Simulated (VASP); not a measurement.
# SnS2 (Berndtite): what moves the LDA gap besides the functional

Aim: test what besides the functional moves the gap of SnS2 (Berndtite). The starting structure is a cell with measured lattice constants from the literature and the atomic positions of a Crystallography Open Database entry. The atoms were first relaxed with LDA in that cell, in a run that isn't shown, and the relaxed structure is the one below.

Method: Kohn-Sham DFT with plane waves and PAW; LDA, in VASP 6.6.1.

**1. Starting point**

The structure is trigonal, space group P-3m1 (No. 164). The conventional cell has a = 3.646 Å, b = 3.646 Å, c = 5.893 Å, α = 90.00°, β = 90.00°, γ = 120.00°. Nearest to Sn lie 6 S at 2.56 Å. Nearest to S lie 3 Sn at 2.56 Å. Farther neighbours and most contacts between anions are not listed.

**2. Reference bands**

File INCAR:

```
SYSTEM = SnS2
PREC = Accurate
ENCUT = 350
EDIFF = 1E-06
NELM = 100
ISMEAR = 0
SIGMA = 0.03
LREAL = .FALSE.
ALGO = Normal
GGA = CA
NBANDS = 26
LORBIT = 11
LWAVE = .FALSE.
LCHARG = .FALSE.
KPAR = 4
LASPH = .TRUE.
```

File POSCAR:

```
SnS2
1.0
    3.6455999082      0.0000000000      0.0000000000
   -1.8227999541      3.1571821325      0.0000000000
    0.0000000000      0.0000000000      5.8934000000
Sn S
1 2
Direct
    0.0000000000      0.0000000000      0.0000000000
    0.6666666667      0.3333333333      0.7513221117
    0.3333333333      0.6666666667      0.2486778883
```

File KPOINTS:

```
Automatic mesh
0
Gamma
9 9 4
0 0 0
```

File KPOINTS_OPT:

```
Line mode
10
Line-mode
Reciprocal
  0.00000000   0.00000000   0.00000000 GAMMA
  0.50000000   0.00000000   0.00000000 M

  0.50000000   0.00000000   0.00000000 M
  0.33333333   0.33333333   0.00000000 K

  0.33333333   0.33333333   0.00000000 K
  0.00000000   0.00000000   0.00000000 GAMMA

  0.00000000   0.00000000   0.00000000 GAMMA
  0.00000000   0.00000000   0.50000000 A

  0.00000000   0.00000000   0.50000000 A
  0.50000000   0.00000000   0.50000000 L

  0.50000000   0.00000000   0.50000000 L
  0.33333333   0.33333333   0.50000000 H

  0.33333333   0.33333333   0.50000000 H
  0.00000000   0.00000000   0.50000000 A

  0.50000000   0.00000000   0.50000000 L
  0.50000000   0.00000000   0.00000000 M

  0.33333333   0.33333333   0.00000000 K
  0.33333333   0.33333333   0.50000000 H
```

PAW data sets: Sn_d and S (LDA family, release 64).

On the command line:

```bash
mpirun -np 4 vasp_std
```

The log of the run:

```text
[banner, memory and clock lines left out]
running    4 mpi-ranks, on    1 nodes
 distrk:  each k-point on    1 cores,    4 groups
 distr:  one band on    1 cores,    1 groups

 POSCAR found type information on POSCAR SnS
 POSCAR found :  2 types and       3 ions
 LDA part: xc-table for (Slater(with rela. corr.)+CA(PZ))
 , standard interpolation
 POSCAR, INCAR and KPOINTS ok, starting setup
 FFT: planning ... GRIDC
 FFT: planning ... GRID_SOFT
 FFT: planning ... GRID
 WAVECAR not read
 entering main loop
       N       E                     dE             d eps       ncg     rms          rms(c)
DAV:   1     0.178026112504E+03    0.17803E+03   -0.93037E+03  2370   0.913E+02
DAV:   2     0.601190486981E+01   -0.17201E+03   -0.16093E+03  2446   0.285E+02
DAV:   3    -0.148993410849E+02   -0.20911E+02   -0.20635E+02  2760   0.878E+01
DAV:   4    -0.155691250323E+02   -0.66978E+00   -0.66874E+00  2676   0.170E+01
DAV:   5    -0.155867701992E+02   -0.17645E-01   -0.17642E-01  3132   0.272E+00    0.864E+00
DAV:   6    -0.151128267995E+02    0.47394E+00   -0.72942E-01  3320   0.783E+00    0.602E+00
DAV:   7    -0.150677312130E+02    0.45096E-01   -0.20695E-01  2792   0.235E+00    0.183E+00
DAV:   8    -0.150628421414E+02    0.48891E-02   -0.22165E-02  3146   0.115E+00    0.544E-01
DAV:   9    -0.150624780305E+02    0.36411E-03   -0.18014E-03  2756   0.262E-01    0.169E-01
DAV:  10    -0.150624736429E+02    0.43876E-05   -0.24510E-04  2784   0.828E-02    0.649E-02
DAV:  11    -0.150624747481E+02   -0.11052E-05   -0.18790E-05  2570   0.243E-02    0.133E-02
DAV:  12    -0.150624743403E+02    0.40783E-06   -0.13216E-06  1830   0.688E-03
   1 F= -.15062474E+02 E0= -.15062474E+02  d E =-.798346E-24
 Start KPOINTS_OPT (optional k-point list driver)
k-point batch [1-43\90]
       N       E                     dE             ncg
DAV:   1     0.122429059899E+04   -0.15785E+05     2472
DAV:   2    -0.615975668886E+04   -0.73840E+04     2418
DAV:   3    -0.710810635786E+04   -0.94835E+03     2676
DAV:   4    -0.713978945056E+04   -0.31683E+02     2752
DAV:   5    -0.714061255095E+04   -0.82310E+00     3084
DAV:   6    -0.714063206687E+04   -0.19516E-01     2820
DAV:   7    -0.714063330585E+04   -0.12390E-02     3398
DAV:   8    -0.714063332129E+04   -0.15450E-04     2394
DAV:   9    -0.714063332169E+04   -0.39776E-06     2150
[...]
k-point batch [87-90\90]
       N       E                     dE             ncg
DAV:   1     0.274135496442E+05   -0.31543E+04      220
DAV:   2     0.267320507950E+05   -0.68150E+03      232
DAV:   3     0.266551805774E+05   -0.76870E+02      242
DAV:   4     0.266529201782E+05   -0.22604E+01      256
DAV:   5     0.266528583909E+05   -0.61787E-01      276
DAV:   6     0.266528570086E+05   -0.13823E-02      272
DAV:   7     0.266528569205E+05   -0.88137E-04      312
DAV:   8     0.266528569193E+05   -0.12285E-05      240
DAV:   9     0.266528569192E+05   -0.89462E-07      176
```

Elapsed: 7.8 s, on 4 MPI ranks of Intel Xeon 6975P-C (Granite Rapids), shared host; peak memory 0.68 GiB.

The logs omit lines about the potential files and the build; timing stands in the text.

From OUTCAR (step 2):

```text
ion  position               nearest neighbor table
   1  0.000  0.000  0.000-   2 2.56   3 2.56   3 2.56   2 2.56   2 2.56   3 2.56
   2  0.667  0.333  0.751-   1 2.56   1 2.56   1 2.56
   3  0.333  0.667  0.249-   1 2.56   1 2.56   1 2.56

  LATTYP: Found a hexagonal cell.
 ALAT       =     3.6455999082
 C/A-ratio  =     1.6165789303

 Subroutine GETGRP returns: Found 12 space group operations
 (whereof 12 operations were pure point group operations)

The static configuration has the point symmetry D_3d.

 Found     43 irreducible k-points:

   k-points           NKPTS =     43   k-points in BZ     NKDIM =     43   number of bands    NBANDS=     26

   dimension x,y,z NGX =    24 NGY =   24 NGZ =   36
   dimension x,y,z NGXF=    48 NGYF=   48 NGZF=   72

   ENCUT  =  350.0 eV  25.72 Ry    5.07 a.u.   5.56  5.56  8.99*2*pi/ulx,y,z

   NELECT =      26.0000    total number of electrons

 k-points in reciprocal lattice and weights: Automatic mesh
   0.00000000  0.00000000  0.00000000       0.003
   0.11111111 -0.00000000  0.00000000       0.019
   0.22222222 -0.00000000  0.00000000       0.019
   0.33333333  0.00000000  0.00000000       0.019
   0.44444444 -0.00000000  0.00000000       0.019
   0.11111111  0.11111111  0.00000000       0.019
   0.22222222  0.11111111  0.00000000       0.037
   0.33333333  0.11111111  0.00000000       0.037
   0.44444444  0.11111111  0.00000000       0.019
[...]
0.33333333  0.22222222  0.50000000       0.037
   0.33333333  0.33333333  0.50000000       0.006

 average (electrostatic) potential at core
       1-101.6117       2 -86.3765       3 -86.3765

 E-fermi :   4.7498

 k-point     1 :       0.0000    0.0000    0.0000
  band No.  band energies     occupation
    ...
      9       3.8820      2.00000
     10       3.8820      2.00000
     11       4.1886      2.00000
     12       4.1886      2.00000
     13       4.5454      2.00000
     14       6.3075      0.00000
     15       8.0021      0.00000
     16       9.8322      0.00000
     17       9.8322      0.00000
     18      13.3789      0.00000
    ...

 k-point     2 :       0.1111   -0.0000    0.0000
  band No.  band energies     occupation
    ...
      9       2.7530      2.00000
     10       3.4306      2.00000
     11       3.6561      2.00000
     12       4.3802      2.00000
     13       4.5409      2.00000
     14       7.0394      0.00000
     15       8.6332      0.00000
     16       9.5608      0.00000
     17      10.0905      0.00000
     18      12.9657      0.00000
    ...

 k-point     3 :       0.2222   -0.0000    0.0000
  band No.  band energies     occupation
    ...
      9       1.2870      2.00000
     10       2.5737      2.00000
     11       2.7935      2.00000
     12       4.4183      2.00000
     13       4.4205      2.00000
     14       7.1902      0.00000
     15       8.9828      0.00000
     16      10.4747      0.00000
     17      10.5286      0.00000
     18      11.8073      0.00000
    ...

  Total       -0.5039236     -0.5039236     -0.4330003      0.0000000      0.0000000      0.0000000
  in kB      -11.9025694    -11.9025694    -10.2273763      0.0000000      0.0000000      0.0000000
  external PRESSURE =     -11.3441717 kB  Pullay stress =       0.0000000 kB

  energy-cutoff  :      350.00
  volume of cell :       67.83
      direct lattice vectors                 reciprocal lattice vectors
     3.645599908  0.000000000  0.000000000     0.274303277  0.158369071  0.000000000
    -1.822799954  3.157182133  0.000000000     0.000000000  0.316738141  0.000000000
     0.000000000  0.000000000  5.893400000     0.000000000  0.000000000  0.169681338

 POSITION                                       TOTAL-FORCE (eV/Angst)
 -----------------------------------------------------------------------------------
      0.00000      0.00000      0.00000         0.000000     -0.000000      0.000000
      1.82280      1.05239      4.42784        -0.000000      0.000000      0.001619
     -0.00000      2.10479      1.46556         0.000000     -0.000000     -0.001619
 -----------------------------------------------------------------------------------
    total drift:                               -0.000000      0.000000      0.000000

  FREE ENERGIE OF THE ION-ELECTRON SYSTEM (eV)
  ---------------------------------------------------
  free  energy   TOTEN  =       -15.0624743403 eV

  energy  without entropy=      -15.0624743403  energy(sigma->0) =      -15.06247434

 total charge
# of ion       s       p       d       tot
------------------------------------------
    1        1.040   1.080  10.147  12.266
    2        1.366   2.319   0.000   3.684
    3        1.366   2.319   0.000   3.684
--------------------------------------------------
tot          3.771   5.717  10.147  19.635

[... 3 further parts left out ...]
```

Spin-orbit coupling is off here; with elements this heavy it can split and shift levels by tenths of an eV.

The reference gap is 1.270 eV.

**3. Bands with cell and atoms relaxed by LDA**

Against step 2 the input has another starting structure. The cell comes from a relaxation at this level, not shown (65.01 Å³).

INCAR is that of step 2.

File POSCAR:

```
SnS2
1.0
    3.6314155454      0.0000000000      0.0000000000
   -1.8157077727      3.1448981140      0.0000000000
    0.0000000000      0.0000000000      5.6926628706
Sn S
1 2
Direct
    0.0000000000      0.0000000000      0.0000000000
    0.6666666667      0.3333333333      0.7422546784
    0.3333333333      0.6666666667      0.2577453216
```

KPOINTS is that of step 2.

KPOINTS_OPT is that of step 2.

On the command line:

```bash
mpirun -np 4 vasp_std
```

The log of the run:

```text
[... set-up lines as in an earlier step ...]
 entering main loop
       N       E                     dE             d eps       ncg     rms          rms(c)
DAV:   1     0.178318230444E+03    0.17832E+03   -0.93157E+03  2442   0.941E+02
DAV:   2     0.597881410369E+01   -0.17234E+03   -0.16123E+03  2408   0.296E+02
DAV:   3    -0.149143542642E+02   -0.20893E+02   -0.20599E+02  2736   0.877E+01
DAV:   4    -0.155721679851E+02   -0.65781E+00   -0.65687E+00  2728   0.166E+01
[...]
DAV:  10    -0.150701712228E+02    0.42845E-05   -0.25247E-04  2776   0.845E-02    0.644E-02
DAV:  11    -0.150701717479E+02   -0.52511E-06   -0.16885E-05  2704   0.245E-02    0.121E-02
DAV:  12    -0.150701714079E+02    0.34000E-06   -0.12309E-06  1792   0.713E-03
   1 F= -.15070171E+02 E0= -.15070171E+02  d E =-.177071E-16
 Start KPOINTS_OPT (optional k-point list driver)
k-point batch [1-43\90]
       N       E                     dE             ncg
DAV:   1     0.173511391973E+04   -0.15910E+05     2446
DAV:   2    -0.566115307553E+04   -0.73963E+04     2372
DAV:   3    -0.657711639104E+04   -0.91596E+03     2714
DAV:   4    -0.660694477446E+04   -0.29828E+02     2786
DAV:   5    -0.660770989203E+04   -0.76512E+00     3122
DAV:   6    -0.660773043250E+04   -0.20540E-01     2824
DAV:   7    -0.660773157940E+04   -0.11469E-02     3386
DAV:   8    -0.660773159296E+04   -0.13561E-04     2374
DAV:   9    -0.660773159376E+04   -0.80020E-06     2062
[...]
k-point batch [87-90\90]
       N       E                     dE             ncg
DAV:   1     0.272458092627E+05   -0.30702E+04      218
DAV:   2     0.265444623447E+05   -0.70135E+03      240
DAV:   3     0.264568154282E+05   -0.87647E+02      260
DAV:   4     0.264538836962E+05   -0.29317E+01      248
DAV:   5     0.264538107259E+05   -0.72970E-01      270
DAV:   6     0.264538079575E+05   -0.27683E-02      262
DAV:   7     0.264538078142E+05   -0.14334E-03      326
DAV:   8     0.264538078137E+05   -0.49533E-06      208
```

Elapsed: 8.4 s, on 4 MPI ranks; peak memory 0.66 GiB; 31 s of CPU time.

Parts of OUTCAR (step 3):

```text
  Total       -0.0502640     -0.0502640     -0.0537547     -0.0000000     -0.0000000      0.0000000
  in kB       -1.2387091     -1.2387091     -1.3247362     -0.0000000     -0.0000000      0.0000000
  external PRESSURE =      -1.2673848 kB  Pullay stress =       0.0000000 kB

 POSITION                                       TOTAL-FORCE (eV/Angst)
 -----------------------------------------------------------------------------------
      0.00000      0.00000      0.00000        -0.000000      0.000000     -0.000000
      1.81571      1.04830      4.22541         0.000000      0.000000     -0.000215
     -0.00000      2.09660      1.46726         0.000000     -0.000000      0.000215
 -----------------------------------------------------------------------------------
    total drift:                                0.000000     -0.000000      0.000000

  FREE ENERGIE OF THE ION-ELECTRON SYSTEM (eV)
  ---------------------------------------------------
  free  energy   TOTEN  =       -15.0701714079 eV

  energy  without entropy=      -15.0701714079  energy(sigma->0) =      -15.07017141

[... 1 part as in an earlier step ...]

[... 2 further parts left out ...]
[key lines of the parts left out:]
E-fermi :   5.3979
```

With cell and atoms relaxed by LDA the gap is 1.107 eV, -0.163 eV from the reference.

**4. Bands with no band path**

Against step 2 the input has no band path (also changed: NBANDS).

Changes to INCAR since step 3:

```diff
@@ -10,3 +10,3 @@
 GGA = CA
-NBANDS = 26
+NBANDS = 19
 LORBIT = 11
```

File POSCAR:

```
SnS2
1.0
    3.6455999082      0.0000000000      0.0000000000
   -1.8227999541      3.1571821325      0.0000000000
    0.0000000000      0.0000000000      5.8934000000
Sn S
1 2
Direct
    0.0000000000      0.0000000000      0.0000000000
    0.6666666667      0.3333333333      0.7513221117
    0.3333333333      0.6666666667      0.2486778883
```

KPOINTS is that of step 3.

On the command line:

```bash
mpirun -np 4 vasp_std
```

The log of the run:

```text
[... set-up lines as in an earlier step ...]
 entering main loop
       N       E                     dE             d eps       ncg     rms          rms(c)
DAV:   1     0.178267240248E+03    0.17827E+03   -0.10173E+04  1660   0.125E+03
DAV:   2     0.448822655492E+01   -0.17378E+03   -0.16815E+03  1747   0.333E+02
DAV:   3    -0.149934996156E+02   -0.19482E+02   -0.19112E+02  2076   0.109E+02
DAV:   4    -0.155712455590E+02   -0.57775E+00   -0.57712E+00  2028   0.200E+01
[...]
DAV:  10    -0.150624736310E+02    0.40335E-05   -0.32998E-04  2154   0.122E-01    0.678E-02
DAV:  11    -0.150624747379E+02   -0.11069E-05   -0.24924E-05  1828   0.315E-02    0.139E-02
DAV:  12    -0.150624743048E+02    0.43316E-06   -0.18409E-06  1282   0.996E-03
   1 F= -.15062474E+02 E0= -.15062474E+02  d E =-.344671E-19
```

The job ended after 3.2 s (4 MPI ranks; peak memory 0.57 GiB; 10 s of CPU time).

From OUTCAR (step 4):

```text
  Total       -0.4995581     -0.4995581     -0.4273183     -0.0000000      0.0000000      0.0000000
  in kB      -11.7994582    -11.7994582    -10.0931689     -0.0000000      0.0000000      0.0000000
  external PRESSURE =     -11.2306951 kB  Pullay stress =       0.0000000 kB

 POSITION                                       TOTAL-FORCE (eV/Angst)
 -----------------------------------------------------------------------------------
      0.00000      0.00000      0.00000        -0.000000     -0.000000      0.000000
      1.82280      1.05239      4.42784         0.000000      0.000000      0.002260
     -0.00000      2.10479      1.46556        -0.000000     -0.000000     -0.002260
 -----------------------------------------------------------------------------------
    total drift:                               -0.000000      0.000000      0.000000

  FREE ENERGIE OF THE ION-ELECTRON SYSTEM (eV)
  ---------------------------------------------------
  free  energy   TOTEN  =       -15.0624743048 eV

  energy  without entropy=      -15.0624743048  energy(sigma->0) =      -15.06247430

[... 1 part as in an earlier step ...]

[... 2 further parts left out ...]
[key lines of the parts left out:]
E-fermi :   4.7251
```

With no band path the gap is 1.295 eV, +0.025 eV from the reference, read on the mesh alone.

**5. Bands with a cutoff of 500 eV**

Against step 2 the input has ENCUT = 500.

Changes to INCAR since step 4:

```diff
@@ -2,3 +2,3 @@
 PREC = Accurate
-ENCUT = 350
+ENCUT = 500
 EDIFF = 1E-06
@@ -10,3 +10,3 @@
 GGA = CA
-NBANDS = 19
+NBANDS = 26
 LORBIT = 11
```

POSCAR is that of step 4.

KPOINTS is that of step 4.

KPOINTS_OPT is that of step 3.

On the command line:

```bash
mpirun -np 4 vasp_std
```

The log of the run:

```text
[... set-up lines as in an earlier step ...]
 entering main loop
       N       E                     dE             d eps       ncg     rms          rms(c)
DAV:   1     0.210284093010E+03    0.21028E+03   -0.11243E+04  2436   0.118E+03
DAV:   2     0.125664929443E+02   -0.19772E+03   -0.18351E+03  2416   0.356E+02
DAV:   3    -0.145603822427E+02   -0.27127E+02   -0.26672E+02  2732   0.101E+02
DAV:   4    -0.155618291688E+02   -0.10014E+01   -0.99966E+00  2730   0.206E+01
[...]
DAV:  10    -0.150644849280E+02    0.52682E-05   -0.24732E-04  2802   0.843E-02    0.664E-02
DAV:  11    -0.150644860820E+02   -0.11540E-05   -0.19769E-05  2624   0.253E-02    0.137E-02
DAV:  12    -0.150644856406E+02    0.44145E-06   -0.13865E-06  1804   0.729E-03
   1 F= -.15064486E+02 E0= -.15064486E+02  d E =-.978760E-23
 Start KPOINTS_OPT (optional k-point list driver)
k-point batch [1-43\90]
       N       E                     dE             ncg
DAV:   1     0.262683598359E+04   -0.18116E+05     2462
DAV:   2    -0.594447349963E+04   -0.85713E+04     2406
DAV:   3    -0.709969114692E+04   -0.11552E+04     2654
DAV:   4    -0.714325758513E+04   -0.43566E+02     2792
DAV:   5    -0.714442795789E+04   -0.11704E+01     3160
DAV:   6    -0.714445539749E+04   -0.27440E-01     2784
DAV:   7    -0.714445714992E+04   -0.17524E-02     3434
DAV:   8    -0.714445717011E+04   -0.20190E-04     2424
DAV:   9    -0.714445717090E+04   -0.78863E-06     2146
[...]
k-point batch [87-90\90]
       N       E                     dE             ncg
DAV:   1     0.325488840707E+05   -0.37682E+04      230
DAV:   2     0.317741859273E+05   -0.77470E+03      232
DAV:   3     0.316753056664E+05   -0.98880E+02      252
DAV:   4     0.316719384652E+05   -0.33672E+01      246
DAV:   5     0.316718413351E+05   -0.97130E-01      304
DAV:   6     0.316718388952E+05   -0.24399E-02      264
DAV:   7     0.316718388032E+05   -0.92002E-04      312
DAV:   8     0.316718388028E+05   -0.46081E-06      238
```

Wall time 15 s (4 MPI ranks); peak memory 0.92 GiB; 58 s of CPU time.

(Part 1 of 2 ends here.)

[Lines on the potential files, build, host, timing and source positions are cut from VASP's logs without a mark.]

[Logs are printed without paths, hosts, clocks, repeated set-up lines and the standing remarks that a program may print on its own settings, such as how far it seeks lower states.]

[Hosts, paths, dates, database ids (printed as entryN), source tags and the programs' standing remarks are cut or masked in the printed files.]
